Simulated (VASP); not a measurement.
# LiMg (P-6m2) in VASP: single point with r2SCAN

Aim: the single point of LiMg with r2SCAN.

All numbers are computed with VASP 6.6.1; they aren't measurements. Logs are shortened: lines on timing, memory, paths and dates and some standing lists are left out, and cuts for length are marked.

## Step 1: The cell of the first run

Symmetry: P-6m2, No. 187, hexagonal system. The conventional cell has a = 3.142 Å, b = 3.142 Å, c = 15.237 Å, α = 90.00°, β = 90.00°, γ = 120.00°. Within 4.1 Å of Li (site symmetry 3m) lie 3 Mg at 3.09 Å and 9 Li at 3.10 to 3.14 Å. Within 4.1 Å of Li (site symmetry -6m2) lie 12 Li at 3.10 to 3.14 Å. Within 4.1 Å of Mg (site symmetry -6m2) lie 12 Mg at 3.14 to 3.18 Å. Mg (site symmetry 3m) has 3 Li at 3.09 Å and 9 Mg at 3.14 to 3.18 Å within 4.1 Å.

## Step 2: Single point, r2SCAN

The input, POSCAR:

```
LiMg
1.0
    3.1420344942      0.0000000000      0.0000000000
   -1.5710172471      2.7210816916      0.0000000000
    0.0000000000      0.0000000000     15.2367124494
Li Mg
3 3
Direct
    0.0000000000      0.0000000000      0.6645863274
    0.6666666667      0.3333333333      0.5000000000
    0.0000000000      0.0000000000      0.3354136726
    0.0000000000      0.0000000000      0.0000000000
    0.6666666667      0.3333333333      0.8284598542
    0.6666666667      0.3333333333      0.1715401458
```

The input, INCAR.step1:

```
SYSTEM = LiMg
ALGO = Normal
EDIFF = 1E-4
ENCUT = 520
GGA = PE
ISMEAR = 0
LASPH = .TRUE.
LCHARG = .FALSE.
LREAL = .FALSE.
LWAVE = .TRUE.
NBANDS = 16
NELM = 100
PREC = Accurate
SIGMA = 0.1
```

The input, INCAR.step2:

```
SYSTEM = LiMg
ALGO = Normal
EDIFF = 1E-6
ENCUT = 520
ISIF = 2
ISMEAR = 0
ISTART = 1
LASPH = .TRUE.
LCHARG = .TRUE.
LELF = .TRUE.
LMIXTAU = .TRUE.
LREAL = .FALSE.
LVHAR = .TRUE.
LWAVE = .FALSE.
METAGGA = R2SCAN
NBANDS = 16
NELM = 100
PREC = Accurate
SIGMA = 0.1
```

The input, KPOINTS:

```
k-points
0
G
  12 12 2
  0 0 0
```

Potentials or basis: VASP PAW PBE potentials, release 64 (Li_sv, Mg).

The run is started by

```
$ cat potpaw_PBE.64/Li_sv/POTCAR potpaw_PBE.64/Mg/POTCAR > POTCAR
$ cp INCAR.step1 INCAR
$ mpirun -np 1 vasp_std > vasp.out
$ cp INCAR.step2 INCAR
$ mpirun -np 1 vasp_std > vasp.out
```

OUTCAR:

```text
SYSTEM = LiMg
   EDIFF = 1E-6
   ENCUT = 520
   ISIF = 2
   ISMEAR = 0
   ISTART = 1
   LASPH = .TRUE.
   LREAL = .FALSE.
   METAGGA = R2SCAN
   NELM = 100
   PREC = Accurate

 ion  position               nearest neighbor table
   1  0.000  0.000  0.665-   5 3.09   5 3.09   5 3.09
   2  0.667  0.333  0.500-
   3  0.000  0.000  0.335-   6 3.09   6 3.09   6 3.09
   4  0.000  0.000  0.000-   5 3.18   6 3.18   5 3.18   6 3.18   5 3.18   6 3.18
   5  0.667  0.333  0.828-   1 3.09   1 3.09   1 3.09   4 3.18   4 3.18   4 3.18
   6  0.667  0.333  0.172-   3 3.09   3 3.09   3 3.09   4 3.18   4 3.18   4 3.18

  LATTYP: Found a hexagonal cell.
 ALAT       =     3.1420344942
 C/A-ratio  =     4.8493141872

  Lattice vectors:

 A1 = (   3.1420344942,   0.0000000000,   0.0000000000)
 A2 = (  -1.5710172471,   2.7210816916,   0.0000000000)
 A3 = (   0.0000000000,   0.0000000000,  15.2367124494)

Analysis of symmetry for initial positions (statically):
=====================================================================
 Subroutine PRICEL returns:
 Original cell was already a primitive cell.

 Routine SETGRP: Setting up the symmetry group for a
 hexagonal supercell.

 Subroutine GETGRP returns: Found 12 space group operations
 (whereof 12 operations were pure point group operations)
 out of a pool of 24 trial point group operations.

The static configuration has the point symmetry D_3h.

Analysis of symmetry for dynamics (positions and initial velocities):
=====================================================================
 Subroutine PRICEL returns:
 Original cell was already a primitive cell.

 Routine SETGRP: Setting up the symmetry group for a
 hexagonal supercell.

 Subroutine GETGRP returns: Found 12 space group operations
 (whereof 12 operations were pure point group operations)
 out of a pool of 24 trial point group operations.

The dynamic configuration has the point symmetry D_3h.

 Subroutine INISYM returns: Found 12 space group operations
 (whereof 12 operations are pure point group operations),
 and found     1 'primitive' translations

----------------------------------------------------------------------------------------

                                     Primitive cell

  volume of cell :     130.2698

[... 99 lines left out ...]
   NSW    =      0    number of steps for IOM
   IBRION =     -1    ionic relax: 0-MD 1-quasi-New 2-CG
   NFREE  =      0    steps in history (QN), initial steepest desc. (CG)
   ISIF   =      2    stress and relaxation
   ISYM   =      2    0-nonsym 1-usesym 2-fastsym
   POTIM  = 0.5000    time-step for ionic-motion
   TEBEG  =    0.0;   TEEND  =   0.0 temperature during run
   PSTRESS=    0.0 pullay stress
   NELECT =      15.0000    total number of electrons
   NUPDOWN=      -1.0000    fix difference up-down
   EMIN   =  10.00;   EMAX   =-10.00  energy-range for DOS
   EFERMI =   0.00;   METHOD = LEGACY
   ISMEAR =     0;   SIGMA  =   0.10  broadening in eV -4-tet -1-fermi 0-gaus
   EFERMI_NEDOS =   21; number of points for ismear=-14 and -15
   IALGO  =     38    algorithm
   IMIX   =      4    mixing-type and parameters
     AMIX     =   0.40;   BMIX     =  1.00
     AMIX_MAG =   1.60;   BMIX_MAG =  1.00
  volume/ion in A,a.u.               =      21.71       146.52
  Fermi-wavevector in a.u.,A,eV,Ry     =   0.796448  1.505068  8.630571  0.634329
  Thomas-Fermi vector in A             =   1.902973
   LORBIT       =      0    0 simple, 1 ext, 2 COOP (PROOUT), +10 PAW based schemes
   METAGGA = R2SCAN    functional components
   LHFCALC =     F    Hartree Fock is set to
   AEXX    =    0.0000 exact exchange contribution
   IVDW    =     0    specifies the selected vdW correction
   LEPSILON=     F    determine dielectric tensor
   LRPA    =     F    only Hartree local field effects (RPA)
 non-spin polarized calculation
 Gauss-broadening in eV      SIGMA  =   0.10
  energy-cutoff  :      520.00
  volume of cell :      130.27
 maximum number of plane-waves:      3532
 NGX is ok and might be reduce to    24
   NGX = 11   NGY = 11   NGZ = 57

 number of electron      15.0000000 magnetization

 Free energy of the ion-electron system (eV)
  ---------------------------------------------------
  ext. energy  EPLUGINS =         0.00000000
  ---------------------------------------------------
  free energy    TOTEN  =       -19.68302441 eV

  energy without entropy =      -19.66623863  energy(sigma->0) =      -19.67463152

 E-fermi :   1.5630     XC(G=0):  -8.2745

 val. band max:        1.5510447750   @ k =   0.3333   0.2500   0.5000
 cond. band min:       1.6022938753   @ k =   0.3333   0.3333   0.0000
 fundamental gap:      0.0512491004
 Fermi energy:         1.5630150991

 k-point     1 :       0.0000    0.0000    0.0000
  band No.  band energies     occupation
      1     -46.5551      2.00000
      2     -46.4715      2.00000
      3     -46.4711      2.00000
      4      -5.4241      2.00000
      5      -4.2769      2.00000
      6      -2.6593      2.00000
[... 433 lines left out ...]
      3     -46.4644      2.00000
      4      -3.0568      2.00000
      5      -1.9707      2.00000
      6      -0.4249      2.00000
[... 8 lines left out ...]
     15       7.7572      0.00000
     16       8.6632      0.00000

 [... further k-points ...]

------------------------ aborting loop because EDIFF is reached ----------------------------------------

  FORCE on cell =-STRESS in cart. coord.  units (eV):
  Direction    XX          YY          ZZ          XY          YZ          ZX
  --------------------------------------------------------------------------------------
  -------------------------------------------------------------------------------------
  Total       -0.1301833     -0.1301833     -0.0925497      0.0000000     -0.0000000      0.0000000
  in kB       -1.6011132     -1.6011132     -1.1382606      0.0000000     -0.0000000      0.0000000
  external PRESSURE =      -1.4468290 kB  Pullay stress =       0.0000000 kB

 VOLUME and BASIS-vectors are now :
 -----------------------------------------------------------------------------
  energy-cutoff  :      520.00
  volume of cell :      130.27
      direct lattice vectors                 reciprocal lattice vectors
     3.142034494  0.000000000  0.000000000     0.318265125  0.183750455  0.000000000
    -1.571017247  2.721081692  0.000000000     0.000000000  0.367500911  0.000000000
     0.000000000  0.000000000 15.236712449     0.000000000  0.000000000  0.065630956

 POSITION                                       TOTAL-FORCE (eV/Angst)
 -----------------------------------------------------------------------------------
      0.00000      0.00000     10.12611        -0.000000      0.000000      0.014633
      1.57102      0.90703      7.61836        -0.000000      0.000000      0.000000
      0.00000      0.00000      5.11060        -0.000000      0.000000     -0.014633
      0.00000      0.00000      0.00000         0.000000     -0.000000      0.000000
      1.57102      0.90703     12.62300        -0.000000      0.000000     -0.006740
      1.57102      0.90703      2.61371         0.000000      0.000000      0.006740
 -----------------------------------------------------------------------------------
    total drift:                                0.000001     -0.000001      0.000000

  FREE ENERGIE OF THE ION-ELECTRON SYSTEM (eV)
  ---------------------------------------------------
  free  energy   TOTEN  =       -19.6830244067 eV

  energy  without entropy=      -19.6662386319  energy(sigma->0) =      -19.67463152
```

OSZICAR.step1:

```text
N       E                     dE             d eps       ncg     rms          rms(c)
DAV:   1     0.439784569179E+02    0.43978E+02   -0.59169E+03  1216   0.781E+02
DAV:   2     0.162414478150E+00   -0.43816E+02   -0.41622E+02  1448   0.178E+02
DAV:   3    -0.107486764874E+02   -0.10911E+02   -0.10791E+02  2352   0.396E+01
DAV:   4    -0.110562501873E+02   -0.30757E+00   -0.30701E+00  1592   0.126E+01
DAV:   5    -0.110738466052E+02   -0.17596E-01   -0.17595E-01  2096   0.196E+00    0.203E+00
DAV:   6    -0.111377564098E+02   -0.63910E-01   -0.91420E+00  1720   0.728E+00    0.215E+00
DAV:   7    -0.103363636586E+02    0.80139E+00   -0.18649E+00  1752   0.310E+00    0.699E-01
DAV:   8    -0.103278514270E+02    0.85122E-02   -0.49444E-02  1600   0.854E-01    0.186E-01
DAV:   9    -0.103267953568E+02    0.10561E-02   -0.36524E-03  1808   0.292E-01    0.759E-02
DAV:  10    -0.103265365884E+02    0.25877E-03   -0.64244E-04  1632   0.939E-02    0.238E-02
DAV:  11    -0.103265001525E+02    0.36436E-04   -0.18973E-04  1368   0.505E-02
   1 F= -.10326500E+02 E0= -.10317220E+02  d E =-.185612E-01
```

It took 2.8 min on 1 thread of Intel Xeon 6975P-C (Granite Rapids), shared host; peak memory 0.31 GiB.

Results:

```
Free energy            : -19.6830 eV
Largest force          : 0.015 eV/Å
Band gap on the k mesh : zero (an odd number of electrons rules out a gap without spin polarisation)
```

Forces on the atoms (eV/Å):
```
Li   0.000  0.000  0.015
Li   0.000  0.000  0.000
Li   0.000  0.000 -0.015
Mg   0.000  0.000  0.000
Mg   0.000  0.000 -0.007
Mg   0.000  0.000  0.007
```

Levels at points of the mesh, in eV from the Fermi level:
```csv
k point,band 6,band 7,band 8,band 9,band 10,band 11
"(0.00, 0.00, 0.00)",-4.22,-2.88,-2.58,-0.62,0.89,4.42
"(0.50, 0.00, 0.00)",-1.03,-0.47,-0.11,0.81,1.35,1.37
"(0.00, 0.00, 0.50)",-4.15,-3.29,-1.75,-1.41,1.62,3.17
"(0.50, 0.00, 0.50)",-1.04,-0.52,0.09,0.56,1.33,1.40
```

Caveat: the cutoff is under 1.25 times the usual one of these potentials, so pressure, stress and relaxed cells hold a basis-set (Pulay) error; the PAW data sets were made with another functional, which shifts forces and pressure a little.
